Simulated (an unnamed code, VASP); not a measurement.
# WS2: VASP beside the unnamed code

One calculation is typed for both programs; each brings its own data sets. How far apart do they land? The cell is taken from a series of runs on this material, whose earlier steps may have relaxed, scaled, displaced or heated it; both programs get it as it stands.

Method: plane waves, with VASP 6.6.1 beside it; PBE, r2SCAN and PBE, spin-orbit coupling, in the unnamed code.

**1. The starting structure**

The cell holds 3 atoms: 1 W and 2 S. Its edges and angles: a = 3.380 Å, b = 3.237 Å, c = 18.140 Å, α = 90.0°, β = 90.0°, γ = 58.5°. Vacuum lies along c.

**2. The unnamed code: single point, PBE**

The unnamed code runs on its default PAW (the set named soft_2) files.

A single point takes one fixed geometry, so differences don't come from the geometry; what else differs is listed under the comparison.

input.yaml reads:

```yaml
crystal:
  lattice:
    - [3.3796577859, -2.9e-09, 0.0]
    - [1.6898288956, 2.7611976389, 0.0]
    - [0.0, 0.0, 18.14]
  atoms:
    - { symbol: W, position: [0.6666666667, 0.6666666667, 0.5000003343] }
    - { symbol: S, position: [0.0, 0.0, 0.4134561633] }
    - { symbol: S, position: [0.0, 0.0, 0.5865438367] }
kpoints:
  mp_grid: { grid: [10, 10, 1] }
scf:
  occupations: { method: fixed }
hamiltonian:
  xc: pbe
  pseudopotentials: { kind: paw }
output:
  optics:
    e_range: [0, 15]
    de: 0.05
    sigma: 0.1
    nscf_kmesh: { grid: [18, 18, 1] }
    bands: { spectra_wanted_up_to: 15 }
```

Command:

```bash
$ dft run input.yaml --threads 4 --pin off --max-ram 8192MiB --backend cpu --events-out ev --progress --plain --runs-dir out
```

Numbers of over 12 decimals in the logs are rounded to 6 here.

The program printed:

```text
Warning: the atoms were moved onto the symmetric positions of the space group found under crystal.symmetry.tolerance 1.0e-5 (fractional; no operation is sought that the atoms, as they stand in a round, miss by more than twice it, and no atom is moved by as much as it), and the run uses the moved positions. Before a round's move an operation carried an atom to 8.09e-6 Å from where it should land, the largest such dist [...]
Engine: dft, x86_64-unknown-linux-gnu
Pseudopotentials: kind: paw
Pseudopotential: W, paw, valence charge 14, recommended cutoff 420 eV (normal), W.paw
Pseudopotential: S, paw, valence charge 6, recommended cutoff 420 eV (normal), S.paw
Functional definition: PBE
  parameter kappa = 0.804
  parameter beta = 0.066725
  exchange = pbe_x(kappa = kappa, mu = beta*pi^2/3)
  correlation = pbe_c(beta = beta)
Crystal: 3 atoms, lattice volume = 169.281 Å³
Basis set: ecut = 420 eV, 3365 PW (Γ)
Bands: 17, of which v1, the nominal top of the filled ones, is band 13 counted from 1 (12 counted from 0)
Symmetry: 4 space group operations
Space group: Amm2 (ITA 38), of the structure as read, at distance tolerance 5.5e-5 Å
k-points: 31 of 100 (time reversal used)
Non-local potential: W, projectors of the file, l = 0: 3, l = 1: 2, l = 2: 2, l = 3: 1
Non-local potential: S, projectors of the file, l = 0: 2, l = 1: 2, l = 2: 2
PAW form: soft (Blöchl's): semilocal exchange-correlation on the pseudo side does not see the compensation charge
PAW one-centre angular grid: W, 590 points (default); XC on 64 Gauss nodes
PAW one-centre angular grid: S, 110 points (default); XC on 64 Gauss nodes
Initial density: superposition of atomic densities (neutral atoms: chi_scale 0, normalization atom), corrected by the library's trained network
Initial wavefunctions: pseudopotential atomic-orbital guess
Functional: x = pbe(κ = 0.804, μ = 0.219515), c = pbe(β = 0.066725)
SCF iter   1: F=—  HF=-12191.284113 eV  |F-HF|=—  |Δ(HF+E_count)|=         —  Δρ=3.05e-3  dr2=1.17e-2  ethr=1.77e-3  ⟨swp⟩=5.9  Hψ=2775  notcnv=0  defer=51
preconditioner: auto → none  [insulator: Δε(μ)=1.376 eV  Ē_g=8.277 eV  n_scr=10 (ndim 8)  ℏωp=12.1 eV  f_vac=0.634  ε∞_Penn≈3.1]
SCF iter   2: F=—  HF=-12191.292878 eV  |F-HF|=—  |Δ(HF+E_count)|=   8.76e-3  Δρ=2.44e-3  dr2=2.71e-2  ethr=4.48e-5  ⟨swp⟩=3.9  Hψ=1419  notcnv=0  defer=62
SCF iter   3: F=—  HF=-12191.290330 eV  |F-HF|=—  |Δ(HF+E_count)|=   2.55e-3  Δρ=1.31e-3  dr2=3.52e-3  ethr=4.48e-5  ⟨swp⟩=3.0  Hψ=860  notcnv=0  defer=62
SCF iter   4: F=—  HF=-12191.291472 eV  |F-HF|=—  |Δ(HF+E_count)|=   1.14e-3  Δρ=3.65e-4  dr2=1.49e-4  ethr=1.35e-5  ⟨swp⟩=2.6  Hψ=732  notcnv=0  defer=62
SCF iter   5: F=—  HF=-12191.291619 eV  |F-HF|=—  |Δ(HF+E_count)|=   1.48e-4  Δρ=5.15e-5  dr2=2.56e-6  ethr=5.73e-7  ⟨swp⟩=2.0  Hψ=793  notcnv=0  defer=62
SCF iter   6: F=—  HF=-12191.291513 eV  |F-HF|=—  |Δ(HF+E_count)|=   1.06e-4  Δρ=6.12e-6  dr2=2.39e-8  ethr=9.84e-9  ⟨swp⟩=2.1  Hψ=941  notcnv=0  defer=38
SCF iter   7: F=—  HF=-12191.291513 eV  |F-HF|=—  |Δ(HF+E_count)|=   2.89e-8  Δρ=1.12e-6  dr2=1.35e-9  ethr=9.21e-11  ⟨swp⟩=3.2  Hψ=1061  notcnv=0  defer=38
SCF iter   8: F=—  HF=-12191.291513 eV  |F-HF|=—  |Δ(HF+E_count)|=   2.64e-9  Δρ=3.53e-7  dr2=2.03e-10  ethr=5.19e-12  ⟨swp⟩=2.6  Hψ=970  notcnv=0  defer=38
SCF iter   9: F=-12191.291513 eV  HF=-12191.291513 eV  |F-HF|=1.82e-11  |Δ(HF+E_count)|=  2.73e-10  Δρ=7.23e-8  dr2=3.58e-12  ethr=1.00e-12  ⟨swp⟩=6.3  Hψ=2996  notcnv=0
SCF 1 converged in 9 iterations: F = -12191.291513 eV  dr2 = 3.58e-12
  greatest PAW one-centre occupation: 1.000 electrons in one spin orbital (limit 2), on the W atom at site 0 (counted from 0), in its partial waves of l = 0
NSCF: frozen V_eff on 91 k-points
NSCF: frozen V_eff on 1 k-points
[...]
output.optics: what the bands over the 50 summed would add to eps1, eps2 and the energy-loss function is held between a lower and an upper bound (9 Lanczos steps). eps1, eps2 and their loss function (loss_summed_bands) are given on every row as the summed bands alone make them. Along an axis, on a row where the two bounds hold the loss function to about 1 % of the greater of itself and 0.5 % of |1/eps|, its cell (loss_completed) is given, with the completed eps1 and eps2 that it is formed of (a cell that is left empty reads nan in the table and null in the record). The two bounds hold it so along every axis on all 301 rows up to 15.000 eV. [rest of the remark cut]
SCF converged after 9 iterations
Free energy (F): -12191.291513 eV
Harris-Foulkes:  -12191.291513 eV  (|F-HF|=1.82e-11)
Internal energy: -12191.291513 eV  (E = F + TS)
E sigma→0 (E₀):  -12191.291513 eV
Fermi energy:    -0.309259 eV
--- Per-component energies (eV) ---
  E_band       = -483.882465
  E_kinetic    = 660.185907
  E_local      = -12970.360292  (includes V_loc(G=0)·N_el)
  E_nonlocal   = 57.148172
  E_hartree    = 6157.870862
  E_xc         = -459.758017
  E_vxc        = -411.819844  (∫ρ·V_xc dr)
  E_paw        = -9762.808525  (= ΣΔE_a)
  E_vpaw       = -134.778074  (= ΣTr[D̂ρ^β])
  E_aug_tail   = -0.000057  (compensation charges beyond the density's cutoff)
  E_ewald      = 4126.430436
  E_smearing   = -0.000000  (= −TS)
  E_closure    = 0.000000  (closes the sum)
  Σ components = -12191.291513   (vs F -12191.291513, Δ=0.00e0)
--- Band table (eV; the first three rows and the last of 31) ---
  k-point 0: bands = [... 9 lower, -2.3852, -2.2429, -2.0161, -0.3093, 1.9482, 2.1299, 2.4139, 2.5631]
  k-point 1: bands = [... 9 lower, -2.8906, -2.5127, -1.7360, -0.4070, 1.9917, 2.2044, 2.2634, 2.2745]
  k-point 2: bands = [... 9 lower, -3.0778, -3.0732, -1.7844, -0.8091, 1.7462, 1.9502, 2.2228, 2.9048]
  k-point 30: bands = [... 9 lower, -3.6308, -3.5195, -2.3460, -0.8834, 1.6028, 2.2769, 3.0713, 4.0659]
```

It took 16 s on 4 threads of AMD EPYC 9R45 (Zen 5), shared host; peak memory 1.4 GiB.

**3. VASP: single point, PBE**

The same cell, functional and mesh now go to VASP, with its own data sets.

Lines of VASP's logs that name or quote its potential files are left out.

INCAR reads:

```
SYSTEM = WS2
PREC = Accurate
ENCUT = 520
EDIFF = 1E-06
NELM = 120
ISMEAR = 0
SIGMA = 0.01
LREAL = .FALSE.
ALGO = Normal
GGA = PE
NBANDS = 15
LASPH = .TRUE.
LORBIT = 11
LWAVE = .FALSE.
LCHARG = .FALSE.
ISIF = 2
GGA_COMPAT = .FALSE.
EFERMI = MIDGAP
KPAR = 2
```

POSCAR reads:

```
WS2
1.0
    3.3796577859     -0.0000000029      0.0000000000
    1.6898288956      2.7611976389      0.0000000000
    0.0000000000      0.0000000000     18.1400000000
W S
1 2
Direct
    0.6666666667      0.6666666667      0.5000003343
    0.0000000000      0.0000000000      0.4134564976
    0.0000000000      0.0000000000      0.5865441710
```

KPOINTS reads:

```
Automatic mesh
0
Gamma
10 10 1
0 0 0
```

PAW data sets: W and S (PBE family, release 64).

Command:

```bash
$ mpirun -np 2 vasp_std
```

The program printed:

```text
[banner, memory and clock lines left out]
running    2 mpi-ranks, on    1 nodes
 distrk:  each k-point on    1 cores,    2 groups
 distr:  one band on    1 cores,    1 groups

 POSCAR found type information on POSCAR W S
 POSCAR found :  2 types and       3 ions
 LDA part: xc-table for (Slater+PW92), standard interpolation
 POSCAR, INCAR and KPOINTS ok, starting setup
 FFT: planning ... GRIDC
 FFT: planning ... GRID_SOFT
 FFT: planning ... GRID
 WAVECAR not read
 entering main loop
       N       E                     dE             d eps       ncg     rms          rms(c)
DAV:   1     0.119744847279E+03    0.11974E+03   -0.63956E+03   930   0.907E+02
DAV:   2    -0.115377911921E+02   -0.13128E+03   -0.12193E+03  1516   0.179E+02
DAV:   3    -0.249551488029E+02   -0.13417E+02   -0.13270E+02  1301   0.654E+01
DAV:   4    -0.252141575149E+02   -0.25901E+00   -0.25828E+00  1210   0.111E+01
DAV:   5    -0.252216090855E+02   -0.74516E-02   -0.74499E-02  1318   0.180E+00    0.242E+01
DAV:   6    -0.238000756449E+02    0.14215E+01   -0.44034E+00  1406   0.149E+01    0.104E+01
DAV:   7    -0.236572265268E+02    0.14285E+00   -0.12544E+00  1176   0.921E+00    0.595E+00
DAV:   8    -0.235665767346E+02    0.90650E-01   -0.17608E-01  1294   0.347E+00    0.771E-01
DAV:   9    -0.235655878189E+02    0.98892E-03   -0.26598E-02  1343   0.112E+00    0.385E-01
DAV:  10    -0.235643023523E+02    0.12855E-02   -0.38194E-03  1309   0.442E-01    0.164E-01
DAV:  11    -0.235641498198E+02    0.15253E-03   -0.43318E-04  1308   0.158E-01    0.761E-02
DAV:  12    -0.235639913568E+02    0.15846E-03   -0.33001E-04  1308   0.101E-01    0.281E-02
DAV:  13    -0.235640285929E+02   -0.37236E-04   -0.26800E-05  1232   0.364E-02    0.311E-02
DAV:  14    -0.235641263324E+02   -0.97739E-04   -0.36986E-05  1056   0.286E-02    0.224E-02
DAV:  15    -0.235641373352E+02   -0.11003E-04   -0.22303E-06  1218   0.117E-02    0.119E-02
DAV:  16    -0.235641691081E+02   -0.31773E-04   -0.66398E-06  1140   0.104E-02    0.555E-03
DAV:  17    -0.235641739559E+02   -0.48477E-05   -0.88013E-07  1159   0.488E-03    0.409E-03
DAV:  18    -0.235641955412E+02   -0.21585E-04   -0.12829E-06  1121   0.364E-03    0.190E-03
DAV:  19    -0.235642086108E+02   -0.13070E-04   -0.44403E-07  1021   0.224E-03    0.744E-04
DAV:  20    -0.235642180139E+02   -0.94031E-05   -0.52678E-07   962   0.219E-03    0.890E-04
DAV:  21    -0.235642209596E+02   -0.29458E-05   -0.13511E-07   885   0.121E-03    0.254E-04
DAV:  22    -0.235642218003E+02   -0.84066E-06   -0.44742E-08   892   0.623E-04
   1 F= -.23564222E+02 E0= -.23564222E+02  d E =0.000000E+00
```

Parts of OUTCAR (step 3):

```text
ion  position               nearest neighbor table
   1  0.667  0.667  0.500-   2 2.42   3 2.42   2 2.48   3 2.48   2 2.48   3 2.48
   2  0.000  0.000  0.413-   1 2.42   1 2.48   1 2.48
   3  0.000  0.000  0.587-   1 2.42   1 2.48   1 2.48

  LATTYP: Found a base centered orthorhombic cell.
 ALAT       =     3.3796577859
 B/A-ratio  =     1.6340101959
 C/A-ratio  =     5.3674073380

 Subroutine GETGRP returns: Found  4 space group operations
 (whereof  4 operations were pure point group operations)

The static configuration has the point symmetry C_2v.

 Found     31 irreducible k-points:

   k-points           NKPTS =     31   k-points in BZ     NKDIM =     31   number of bands    NBANDS=     15

   dimension x,y,z NGX =    28 NGY =   24 NGZ =  140
   dimension x,y,z NGXF=    56 NGYF=   48 NGZF=  280

   ENCUT  =  520.0 eV  38.22 Ry    6.18 a.u.   6.28  6.02 33.73*2*pi/ulx,y,z

   NELECT =      18.0000    total number of electrons

 k-points in reciprocal lattice and weights: Automatic mesh
   0.00000000  0.00000000  0.00000000       0.010
   0.10000000 -0.00000000  0.00000000       0.040
   0.20000000 -0.00000000  0.00000000       0.040
   0.30000000  0.00000000  0.00000000       0.040
   0.40000000 -0.00000000  0.00000000       0.040
   0.50000000 -0.00000000  0.00000000       0.020
  -0.00000000  0.10000000  0.00000000       0.020
   0.20000000  0.10000000  0.00000000       0.020
   0.30000000  0.10000000  0.00000000       0.040
[...]
-0.10000000  0.40000000  0.00000000       0.040
   0.00000000  0.50000000  0.00000000       0.010

 average (electrostatic) potential at core
       1 -48.0750       2 -93.5643       3 -93.5652

 E-fermi :  -1.2933

 k-point     1 :       0.0000    0.0000    0.0000
  band No.  band energies     occupation
    ...
      5      -4.6542      2.00000
      6      -4.0468      2.00000
      7      -3.9026      2.00000
      8      -3.6753      2.00000
      9      -1.9992      2.00000
     10       0.2777      0.00000
     11       0.4564      0.00000
     12       0.7410      0.00000
     13       0.8854      0.00000
     14       2.5184      0.00000
    ...

 k-point     2 :       0.1000   -0.0000    0.0000
  band No.  band energies     occupation
    ...
      5      -4.6209      2.00000
      6      -4.6078      2.00000
      7      -3.9880      2.00000
      8      -3.4970      2.00000
      9      -2.1285      2.00000
     10       0.2383      0.00000
     11       0.2969      0.00000
     12       0.7105      0.00000
     13       0.9026      0.00000
     14       3.0298      0.00000
    ...

 k-point     3 :       0.2000   -0.0000    0.0000
  band No.  band energies     occupation
    ...
      5      -5.3627      2.00000
      6      -4.4204      2.00000
      7      -4.3220      2.00000
      8      -3.5474      2.00000
      9      -2.5807      2.00000
     10       0.0516      0.00000
     11       0.4208      0.00000
     12       0.5062      0.00000
     13       1.4135      0.00000
     14       3.7512      0.00000
    ...

  Total       -5.0338891     -1.8820074     -2.0458737      0.0000000      0.0000000      0.0000000
  in kB      -47.6438357    -17.8124804    -19.3634125      0.0000000      0.0000000      0.0000000
  external PRESSURE =     -28.2732429 kB  Pullay stress =       0.0000000 kB

  energy-cutoff  :      520.00
  volume of cell :      169.28
      direct lattice vectors                 reciprocal lattice vectors
     3.379657786 -0.000000003  0.000000000     0.295887946 -0.181080845  0.000000000
     1.689828896  2.761197639  0.000000000     0.000000000  0.362161689  0.000000000
     0.000000000  0.000000000 18.140000000     0.000000000  0.000000000  0.055126792

 POSITION                                       TOTAL-FORCE (eV/Angst)
 -----------------------------------------------------------------------------------
      3.37966      1.84080      9.07001         0.000000      0.300927      0.000000
      0.00000      0.00000      7.50010        -0.000000     -0.150463      0.643256
      0.00000      0.00000     10.63991        -0.000000     -0.150463     -0.643256
 -----------------------------------------------------------------------------------
    total drift:                                0.000000      0.000609     -0.010880

  FREE ENERGIE OF THE ION-ELECTRON SYSTEM (eV)
  ---------------------------------------------------
  free  energy   TOTEN  =       -23.5642218003 eV

  energy  without entropy=      -23.5642218003  energy(sigma->0) =      -23.56422180

 total charge
# of ion       s       p       d       tot
------------------------------------------
    1        0.534   0.630   4.086   5.250
    2        1.358   2.329   0.000   3.687
    3        1.358   2.329   0.000   3.687
--------------------------------------------------
tot          3.249   5.289   4.086  12.624

[... 3 further parts left out ...]
```

This run has no spin polarisation, so a moment on W, if there is one, isn't seen.

**4. Comparison**

Known differences besides the potentials themselves: fixed occupations in the unnamed code, narrow Gaussian smearing in VASP; the data sets hold 26 valence electrons in the unnamed code (on its default PAW (the set named soft_2) files) and 18 in VASP; the cutoff is 420 eV in the unnamed code and 520 eV in VASP. Total energies have different zeros and are not compared.

Both answers:

```csv
quantity,unnamed code,VASP,difference
gap on the k mesh (eV),1.407,1.412,-0.005
```

A gap on the mesh is an upper bound, since the band edges may lie between its points; neither run holds spin-orbit coupling, which can move the band edges of a compound of W. Where the cell holds vacuum, a pressure given here is an average over it and none of the material.

**5. VASP: single point, r2SCAN**

With cell and atoms fixed, the geometry can't cause a difference; cores, projectors, grids and the points listed under the comparison can.

INCAR reads:

```
SYSTEM = WS2
PREC = Accurate
ENCUT = 580
EDIFF = 1E-06
NELM = 120
ISMEAR = 0
SIGMA = 0.01
LREAL = .FALSE.
ALGO = Normal
METAGGA = R2SCAN
LASPH = .TRUE.
NBANDS = 15
LORBIT = 11
LWAVE = .FALSE.
LCHARG = .FALSE.
ISIF = 2
GGA_COMPAT = .FALSE.
EFERMI = MIDGAP
LMIXTAU = .TRUE.
KPAR = 2
```

POSCAR reads:

```
WS2
1.0
    3.1883564018     -0.0000000029      0.0000000000
    1.5941782034      2.7611976389      0.0000000000
    0.0000000000      0.0000000000     18.1400000000
W S
1 2
Direct
    0.6666666667      0.6666666667      0.5000003343
    0.0000000000      0.0000000000      0.4134564976
    0.0000000000      0.0000000000      0.5865441710
```

KPOINTS is that of step 3.

Command:

```bash
$ mpirun -np 2 vasp_std
```

The program printed:

```text
[banner, memory and clock lines left out]
running    2 mpi-ranks, on    1 nodes
[...]
|                                                                             |
|               ----> ADVICE to this user running VASP <----                  |
|                                                                             |
|     You enforced a specific xc type in the INCAR file but a different       |
|     [... a line on the potential file left out ...]
|     I HOPE YOU KNOW WHAT YOU ARE DOING!                                     |
|                                                                             |

 LDA part: xc-table for (None), standard interpolation
 POSCAR, INCAR and KPOINTS ok, starting setup
[...]
entering main loop
       N       E                     dE             d eps       ncg     rms          rms(c)
DAV:   1     0.819965989963E+02    0.81997E+02   -0.67779E+03   420   0.997E+02
DAV:   2    -0.584389117368E+02   -0.14044E+03   -0.13002E+03   655   0.196E+02
DAV:   3    -0.732901210455E+02   -0.14851E+02   -0.14682E+02   574   0.724E+01
DAV:   4    -0.735880924202E+02   -0.29797E+00   -0.29729E+00   518   0.119E+01
[...]
DAV:  37    -0.701308957196E+02    0.38556E-04   -0.30832E-05   427   0.476E-02    0.251E-03
DAV:  38    -0.701309645259E+02   -0.68806E-04   -0.51087E-05   427   0.585E-02    0.377E-03
DAV:  39    -0.701309652890E+02   -0.76305E-06   -0.83575E-07   484   0.105E-02
   1 F= -.70130965E+02 E0= -.70130965E+02  d E =0.000000E+00
```

From OUTCAR (step 5):

```text
  Total       -0.7935986     -0.7935986     -1.0676503      0.0000000      0.0000000      0.0000000
  in kB       -7.9617736     -7.9617736    -10.7111963      0.0000000      0.0000000      0.0000000
  external PRESSURE =      -8.8782478 kB  Pullay stress =       0.0000000 kB

 POSITION                                       TOTAL-FORCE (eV/Angst)
 -----------------------------------------------------------------------------------
      3.18836      1.84080      9.07001         0.000000      0.000000     -0.000000
      0.00000      0.00000      7.50010        -0.000000     -0.000000      0.335263
      0.00000      0.00000     10.63991        -0.000000     -0.000000     -0.335263
 -----------------------------------------------------------------------------------
    total drift:                               -0.000000     -0.000000     -0.010972

  FREE ENERGIE OF THE ION-ELECTRON SYSTEM (eV)
  ---------------------------------------------------
  free  energy   TOTEN  =       -70.1309652890 eV

  energy  without entropy=      -70.1309652890  energy(sigma->0) =      -70.13096529

[... 3 further parts left out ...]
[key lines of the parts left out:]
E-fermi :  -1.0379
```

**6. The unnamed code: single point, r2SCAN**

The same cell, functional and mesh now go to the unnamed code, which takes its cutoff from its data sets.

The cell is taken from a series of runs on this material, whose earlier steps may have relaxed, scaled, displaced or heated it; both programs get it as it stands.

input.yaml, the sections that differ from step 2:

```yaml
crystal:
  lattice:
    - [3.1883564018, -2.9e-09, 0.0]
    - [1.5941782034, 2.7611976389, 0.0]
    - [0.0, 0.0, 18.14]
  atoms:
    - { symbol: W, position: [0.6666666667, 0.6666666667, 0.5000003343] }
    - { symbol: S, position: [0.0, 0.0, 0.4134561633] }
    - { symbol: S, position: [0.0, 0.0, 0.5865438367] }
hamiltonian:
  xc: r2scan
  pseudopotentials: { kind: paw }
# kpoints, scf, output: as in step 2
```

Command:

```bash
$ dft run input.yaml --threads 4 --pin off --max-ram 8192MiB --backend cpu --events-out ev --progress --plain --runs-dir out
```

The program printed:

```text
[...]
Crystal: 3 atoms, lattice volume = 159.699 Å³
Basis set: ecut = 500 eV, 4057 PW (Γ), exchange–correlation on 96×96×540 points (64 copies of the dense FFT grid, shifted against one another)
Bands: 17, of which v1, the nominal top of the filled ones, is band 13 counted from 1 (12 counted from 0)
Symmetry: 12 space group operations
[...]
k-points: 14 of 100 (time reversal used)
[...]
Fermi energy:    -0.314971 eV
[...]
--- Band table (eV; the first three rows and the last of 14) ---
  k-point 0: bands = [... 9 lower, -2.5202, -2.0345, -2.0345, -0.3150, 2.7594, 2.7594, 2.8858, 2.8858]
  k-point 1: bands = [... 9 lower, -3.0678, -2.2900, -1.7874, -0.4149, 2.5364, 2.6656, 2.7406, 3.0623]
  k-point 2: bands = [... 9 lower, -2.8399, -2.7097, -1.8801, -0.8503, 2.1682, 2.4704, 2.8446, 3.6944]
  k-point 13: bands = [... 9 lower, -4.2910, -3.7688, -2.7075, -0.4652, 1.8116, 3.3044, 3.7675, 5.4118]
[key lines of the parts left out:]
SCF converged after 10 iterations
Free energy (F): -12211.609682 eV
```

It took 13 s on 4 threads of AMD EPYC 9R45 (Zen 5), shared host; peak memory 1.4 GiB.

(Continued in part 2 of 2.)

[Lines on the potential files, build, host, timing and source positions are cut from VASP's logs without a mark.]

[Logs are printed without paths, hosts, clocks, repeated set-up lines and the standing remarks that a program may print on its own settings, such as how far it seeks lower states.]

[Hosts, paths, dates, database ids (printed as entryN), source tags and the programs' standing remarks are cut or masked in the printed files.]

[VASP runs that did not converge can be left out without a line of their own.]
